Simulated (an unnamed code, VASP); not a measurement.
**Cross-check of BeSe between VASP and the unnamed code**

Aim: how closely do two programs agree when they are given the same cell, functional and k mesh? The cell is taken from a series of runs on this material, whose earlier steps may have relaxed, scaled, displaced or heated it; both programs get it as it stands.

Calculated with the unnamed code; plane waves, with VASP 6.6.1 beside it; PBE.

### 1. Set-up

It takes space group F-43m (No. 216, cubic). Conventional cell: a = 5.229 Å, b = 5.229 Å, c = 5.229 Å, α = 90.00°, β = 90.00°, γ = 90.00°. Nearest to Be lie 4 Se at 2.26 Å. Se has 4 Be at 2.26 Å nearest. Farther neighbours and most contacts between anions are not listed.

### 2. The unnamed code: single point, PBE

The unnamed code runs on its default PAW (the set named soft_2) files.

A single point takes one fixed geometry, so differences don't come from the geometry; what else differs is listed under the comparison.

File input.yaml:

```yaml
crystal:
  lattice:
    - [0.0, 2.6144682816, 2.6144682816]
    - [2.6144682816, 0.0, 2.6144682816]
    - [2.6144682816, 2.6144682816, 0.0]
  atoms:
    - { symbol: Be, position: [0.0, 0.0, 0.0] }
    - { symbol: Se, position: [0.25, 0.25, 0.25] }
kpoints:
  mp_grid: { grid: [8, 8, 8] }
hamiltonian:
  xc: pbe
scf:
  occupations: { method: fixed }
output:
  forces: true
  stress: true
  eigenvalues: true
```

On the command line:

```sh
dft run input.yaml --threads 2 --pin off --max-ram 5120MiB --backend cpu --events-out ev --progress --plain --runs-dir out
```

Numbers of over 12 decimals in the logs are rounded to 6 here.

Output:

```text
Engine: dft, aarch64-unknown-linux-gnu
Pseudopotentials: kind: paw
Pseudopotential: Be, paw, valence charge 2, recommended cutoff 420 eV (normal), Be.paw
Pseudopotential: Se, paw, valence charge 16, recommended cutoff 420 eV (normal), Se.paw
Functional definition: PBE
  parameter kappa = 0.804
  parameter beta = 0.066725
  exchange = pbe_x(kappa = kappa, mu = beta*pi^2/3)
  correlation = pbe_c(beta = beta)
Crystal: 2 atoms, lattice volume = 35.742 Å³
Basis set: ecut = 420 eV, 725 PW (Γ), exchange–correlation on 50×50×50 points (8 copies of the dense FFT grid, shifted against one another)
Bands: 13, of which v1, the nominal top of the filled ones, is band 9 counted from 1 (8 counted from 0)
Symmetry: 24 space group operations
Space group: F-43m (ITA 216), of the structure as read, at distance tolerance 3.3e-5 Å
k-points: 29 of 512 (time reversal used)
Non-local potential: Be, projectors of the file, l = 0: 2, l = 1: 2, l = 2: 1
Non-local potential: Se, projectors of the file, l = 0: 2, l = 1: 2, l = 2: 3, l = 3: 1
PAW form: soft (Blöchl's): semilocal exchange-correlation on the pseudo side does not see the compensation charge
PAW one-centre angular grid: Be, 110 points (default); XC on 64 Gauss nodes
PAW one-centre angular grid: Se, 590 points (default); XC on 64 Gauss nodes
Initial density: superposition of atomic densities (neutral atoms: chi_scale 0, normalization atom), corrected by the library's trained network
Initial wavefunctions: pseudopotential atomic-orbital guess
Functional: x = pbe(κ = 0.804, μ = 0.219515), c = pbe(β = 0.066725)
SCF iter   1: F=—  HF=-5563.430281 eV  |F-HF|=—  |Δ(HF+E_count)|=         —  Δρ=4.03e-4  dr2=1.78e-5  ethr=1.77e-3  ⟨swp⟩=4.8  Hψ=1982  notcnv=0  defer=48
preconditioner: auto → none  [insulator: Δε(μ)=2.731 eV  Ē_g=11.839 eV  n_scr=14 (ndim 8)  ℏωp=17.6 eV  f_vac=0.012  ε∞_Penn≈3.2]
SCF iter   2: F=—  HF=-5563.430325 eV  |F-HF|=—  |Δ(HF+E_count)|=   4.42e-5  Δρ=3.10e-4  dr2=3.55e-5  ethr=9.89e-8  ⟨swp⟩=2.0  Hψ=923  notcnv=0  defer=51
SCF iter   3: F=—  HF=-5563.430332 eV  |F-HF|=—  |Δ(HF+E_count)|=   6.58e-6  Δρ=1.40e-4  dr2=3.05e-6  ethr=9.89e-8  ⟨swp⟩=2.9  Hψ=628  notcnv=0  defer=55
SCF iter   4: F=—  HF=-5563.430346 eV  |F-HF|=—  |Δ(HF+E_count)|=   1.48e-5  Δρ=6.16e-5  dr2=1.88e-6  ethr=1.70e-8  ⟨swp⟩=2.0  Hψ=630  notcnv=0  defer=58
SCF iter   5: F=—  HF=-5563.430346 eV  |F-HF|=—  |Δ(HF+E_count)|=   3.47e-7  Δρ=2.43e-5  dr2=3.09e-7  ethr=1.05e-8  ⟨swp⟩=2.5  Hψ=514  notcnv=0  defer=57
SCF iter   6: F=-5563.430346 eV  HF=-5563.430346 eV  |F-HF|=5.31e-8  |Δ(HF+E_count)|=   1.02e-7  Δρ=9.20e-6  dr2=4.89e-8  ethr=5.56e-10  ⟨swp⟩=5.1  Hψ=2081  notcnv=0
SCF 1 converged in 6 iterations: F = -5563.430346 eV  dr2 = 4.89e-8
  greatest PAW one-centre occupation: 1.000 electrons in one spin orbital (limit 2), on the Se atom at site 1 (counted from 0), in its partial waves of l = 2
SCF converged after 6 iterations
Free energy (F): -5563.430346 eV
Harris-Foulkes:  -5563.430346 eV  (|F-HF|=5.31e-8)
Internal energy: -5563.430346 eV  (E = F + TS)
E sigma→0 (E₀):  -5563.430346 eV
Fermi energy:    6.348655 eV
--- Per-component energies (eV) ---
  E_band       = -392.587482
  E_kinetic    = 137.919157
  E_local      = -2568.400334  (includes V_loc(G=0)·N_el)
  E_nonlocal   = -591.857683
  E_hartree    = 1265.032522
  E_xc         = -123.587779
  E_vxc        = -118.536465  (∫ρ·V_xc dr)
  E_paw        = -1970.490893  (= ΣΔE_a)
  E_vpaw       = 218.233796  (= ΣTr[D̂ρ^β])
  E_aug_tail   = -0.000566  (compensation charges beyond the density's cutoff)
  E_ewald      = -1712.044770
  E_smearing   = -0.000000  (= −TS)
  E_closure    = 0.000000  (closes the sum)
  Σ components = -5563.430346   (vs F -5563.430346, Δ=0.00e0)
--- Forces (eV/Å), atoms counted from 1 ---
  atom   1  Be     0.00000000    -0.00000000    -0.00000000
  atom   2  Se    -0.00000000    -0.00000000    -0.00000000
  max |Σ_I F_I| component: 2.41e-16 eV/Å
--- Stress (GPa, compression-positive) ---
       -2.089950       0.000000      -0.000000
       -0.000000      -2.089950       0.000000
       -0.000000       0.000000      -2.089950
  P = ⅓ Tr σ = -2.0899 GPa (-20.899 kbar)
--- Band table (eV; the first three rows and the last of 29) ---
  k-point 0: bands = [... 5 lower, -7.1442, 6.3487, 6.3487, 6.3487, 10.3594, 11.3729, 11.3729, 11.3729]
  k-point 1: bands = [... 5 lower, -7.0022, 5.0950, 6.1547, 6.1547, 10.7273, 11.6997, 11.6997, 12.2805]
  k-point 2: bands = [... 5 lower, -6.6187, 3.1134, 5.7690, 5.7690, 10.6768, 12.2246, 12.2246, 14.3650]
  k-point 28: bands = [... 5 lower, -5.4778, 2.1387, 2.7980, 3.2851, 12.4503, 13.3121, 13.7302, 14.0945]
```

It took 1 s on 2 threads of Arm Neoverse V2, shared host.

The run ends at a pressure of -2.09 GPa.

### 3. VASP: single point, PBE

The same cell, functional and mesh now go to VASP, with its own data sets.

Lines of VASP's logs that name or quote its potential files are left out.

File INCAR:

```
SYSTEM = BeSe
  ALGO = Normal
  EDIFF = 1E-7
  ENCUT = 520
  GGA = PE
  ISIF = 2
  ISMEAR = 0
  LASPH = .TRUE.
  LCHARG = .FALSE.
  LREAL = .FALSE.
  LWAVE = .FALSE.
  NBANDS = 11
  NELM = 80
  PREC = Accurate
  SIGMA = 0.01
```

File POSCAR:

```
BeSe
1.0
    0.0000000000      2.6144682816      2.6144682816
    2.6144682816      0.0000000000      2.6144682816
    2.6144682816      2.6144682816      0.0000000000
Be Se
1 1
Direct
    0.0000000000      0.0000000000      0.0000000000
    0.2500000000      0.2500000000      0.2500000000
```

File KPOINTS:

```
k-points
0
G
  8 8 8
  0 0 0
```

PAW data sets: Be and Se (PBE family, release 64).

On the command line:

```sh
mpirun -np 1 vasp_std > vasp.out
```

Output:

```text
[banner, memory and clock lines left out]
POSCAR found type information on POSCAR BeSe
 POSCAR found :  2 types and       2 ions
 LDA part: xc-table for (Slater+PW92), standard interpolation
 POSCAR, INCAR and KPOINTS ok, starting setup
 FFT: planning ... GRIDC
 FFT: planning ... GRID_SOFT
 FFT: planning ... GRID
 WAVECAR not read
 entering main loop
N       E                     dE             d eps       ncg     rms          rms(c)
DAV:   1     0.217813351320E+02    0.21781E+02   -0.35549E+03   638   0.600E+02
DAV:   2    -0.754879465789E+01   -0.29330E+02   -0.27553E+02   824   0.105E+02
DAV:   3    -0.894309321863E+01   -0.13943E+01   -0.13913E+01   829   0.235E+01
DAV:   4    -0.894927266694E+01   -0.61794E-02   -0.61789E-02   747   0.176E+00
DAV:   5    -0.894929235218E+01   -0.19685E-04   -0.19685E-04   796   0.104E-01    0.318E+00
DAV:   6    -0.887784189011E+01    0.71450E-01   -0.43071E-02   729   0.104E+00    0.199E+00
DAV:   7    -0.885205721937E+01    0.25785E-01   -0.76165E-02   776   0.142E+00    0.243E-01
DAV:   8    -0.885306612457E+01   -0.10089E-02   -0.20766E-03   724   0.247E-01    0.785E-02
DAV:   9    -0.885334198995E+01   -0.27587E-03   -0.36234E-04   779   0.118E-01    0.351E-02
DAV:  10    -0.885334495100E+01   -0.29610E-05   -0.16571E-05   761   0.199E-02    0.123E-02
DAV:  11    -0.885335320624E+01   -0.82552E-05   -0.11671E-05   740   0.197E-02    0.168E-03
DAV:  12    -0.885335325878E+01   -0.52538E-07   -0.41067E-07   857   0.340E-03
   1 F= -.88533533E+01 E0= -.88533533E+01  d E =-.427067E-52
```

Hardware: 1 MPI rank of an x86-64 processor (model not recorded), shared host.

From OUTCAR (step 3):

```text
 ion  position               nearest neighbor table
   1  0.000  0.000  0.000-   2 2.26   2 2.26   2 2.26   2 2.26
   2  0.250  0.250  0.250-   1 2.26   1 2.26   1 2.26   1 2.26

----------------------------------------------------------------------------------------

  volume of cell :      35.7421

  direct lattice vectors                    reciprocal lattice vectors
     0.000000000  2.614468282  2.614468282    -0.191243475  0.191243475  0.191243475
     2.614468282  0.000000000  2.614468282     0.191243475 -0.191243475  0.191243475
     2.614468282  2.614468282  0.000000000     0.191243475  0.191243475 -0.191243475

 Following reciprocal coordinates:
            Coordinates               Weight
  0.000000  0.000000  0.000000      1.000000
  0.125000  0.000000  0.000000      8.000000
  0.250000  0.000000  0.000000      8.000000
  0.375000  0.000000  0.000000      8.000000
  0.500000  0.000000  0.000000      4.000000
  0.125000  0.125000  0.000000      6.000000
  0.250000  0.125000  0.000000     24.000000
  0.375000  0.125000  0.000000     24.000000
  0.500000  0.125000  0.000000     24.000000
 -0.375000  0.125000  0.000000     24.000000
 -0.250000  0.125000  0.000000     24.000000
 -0.125000  0.125000  0.000000     12.000000
  0.250000  0.250000  0.000000      6.000000
  0.375000  0.250000  0.000000     24.000000
  0.500000  0.250000  0.000000     24.000000
 -0.375000  0.250000  0.000000     24.000000
 -0.250000  0.250000  0.000000     12.000000
  0.375000  0.375000  0.000000      6.000000
  0.500000  0.375000  0.000000     24.000000
 -0.375000  0.375000  0.000000     12.000000
  0.500000  0.500000  0.000000      3.000000
  0.375000  0.250000  0.125000     24.000000
  0.500000  0.250000  0.125000     48.000000
 -0.375000  0.250000  0.125000     24.000000
 [... further k-points ...]
   k-points           NKPTS =     29   k-points in BZ     NKDIM =     29   number of bands    NBANDS=     11
   number of dos      NEDOS =    301   number of ions     NIONS =      2
   total plane-waves  NPLWV =  21952
[...]
k-point     8 :       0.3750    0.1250    0.0000
  band No.  band energies     occupation
      1      -9.6439      2.00000
      2      -1.3674      2.00000
      3       1.5908      2.00000
      4       1.6201      2.00000
      5       7.5462      0.00000
      6       8.8425      0.00000
      7       9.7752      0.00000
      8      10.8722      0.00000
      9      14.4876      0.00000
     10      15.6660      0.00000
     11      16.2059      0.00000

 k-point     9 :       0.5000    0.1250    0.0000
  band No.  band energies     occupation
      1      -9.3121      2.00000
      2      -2.2707      2.00000
      3       1.1985      2.00000
      4       1.6122      2.00000
      5       7.5856      0.00000
      6       8.8439      0.00000
      7       9.5467      0.00000
      8      12.4183      0.00000
      9      14.8145      0.00000
     10      16.9297      0.00000
     11      17.0019      0.00000

 k-point    10 :      -0.3750    0.1250    0.0000
  band No.  band energies     occupation
      1      -9.3901      2.00000
      2      -2.0728      2.00000
      3       1.0397      2.00000
      4       1.8639      2.00000
      5       7.7146      0.00000
      6       8.9656      0.00000
      7       9.2893      0.00000
      8      12.5200      0.00000
      9      14.7148      0.00000
     10      14.9431      0.00000
     11      17.2082      0.00000

 [... further k-points ...]

------------------------ aborting loop because EDIFF is reached ----------------------------------------

  FORCE on cell =-STRESS in cart. coord.  units (eV):
  Direction    XX          YY          ZZ          XY          YZ          ZX
  --------------------------------------------------------------------------------------
  augment    -4.35340    -4.35340    -4.35340    -0.00001    -0.00001    -0.00001
  -------------------------------------------------------------------------------------
  Total       -0.4300671     -0.4300671     -0.4300671      0.0000000      0.0000000      0.0000000
  in kB      -19.2782066    -19.2782066    -19.2782066      0.0000000      0.0000000      0.0000000
  external PRESSURE =     -19.2782066 kB  Pullay stress =       0.0000000 kB

 VOLUME and BASIS-vectors are now :
 -----------------------------------------------------------------------------
  energy-cutoff  :      520.00
  volume of cell :       35.74
      direct lattice vectors                 reciprocal lattice vectors
     0.000000000  2.614468282  2.614468282    -0.191243475  0.191243475  0.191243475
     2.614468282  0.000000000  2.614468282     0.191243475 -0.191243475  0.191243475
     2.614468282  2.614468282  0.000000000     0.191243475  0.191243475 -0.191243475

 POSITION                                       TOTAL-FORCE (eV/Angst)
 -----------------------------------------------------------------------------------
      0.00000      0.00000      0.00000        -0.000000     -0.000000     -0.000000
      1.30723      1.30723      1.30723         0.000000      0.000000      0.000000
 -----------------------------------------------------------------------------------
    total drift:                                0.000000      0.000000      0.000000

  FREE ENERGIE OF THE ION-ELECTRON SYSTEM (eV)
  ---------------------------------------------------
  free  energy   TOTEN  =        -8.8533532588 eV

  energy  without entropy=       -8.8533532588  energy(sigma->0) =       -8.85335326

[... 14 further parts left out ...]
```

The run ends at a pressure of -1.93 GPa.

### 4. Differences

Known differences besides the potentials themselves: fixed occupations in the unnamed code, narrow Gaussian smearing in VASP; the data sets hold 18 valence electrons in the unnamed code (on its default PAW (the set named soft_2) files) and 8 in VASP; the cutoff is 420 eV in the unnamed code and 520 eV in VASP. Total energies have different zeros and are not compared.

The two programs side by side:

```csv
quantity,unnamed code,VASP,difference
pressure (GPa),-2.09,-1.93,-0.16
gap on the k mesh (eV),2.734,2.724,+0.010
```

A gap on the mesh is an upper bound, since the band edges may lie between its points.

### 5. Outcome

| Quantity | Value |
| --- | --- |
| difference in gap on the k mesh (single point, PBE) | 0.010 eV |

In words: The difference in gap on the k mesh is 0.010 eV (single point, PBE), within the 0.08 eV picked in this series as the mark of a large difference. The data sets hold unlike numbers of valence electrons (18 in the unnamed code and 8 in VASP), so part of the differences may come from the potentials. Such differences can come from data sets, numerical settings and the points named under the comparisons, not from the functional's error against experiment.

[Lines on the potential files, build, host, timing and source positions are cut from VASP's logs without a mark.]

[Logs are printed without paths, hosts, clocks, repeated set-up lines and the standing remarks that a program may print on its own settings, such as how far it seeks lower states.]

[Hosts, paths, dates, database ids (printed as entryN), source tags and the programs' standing remarks are cut or masked in the printed files.]

[VASP runs that did not converge can be left out without a line of their own.]
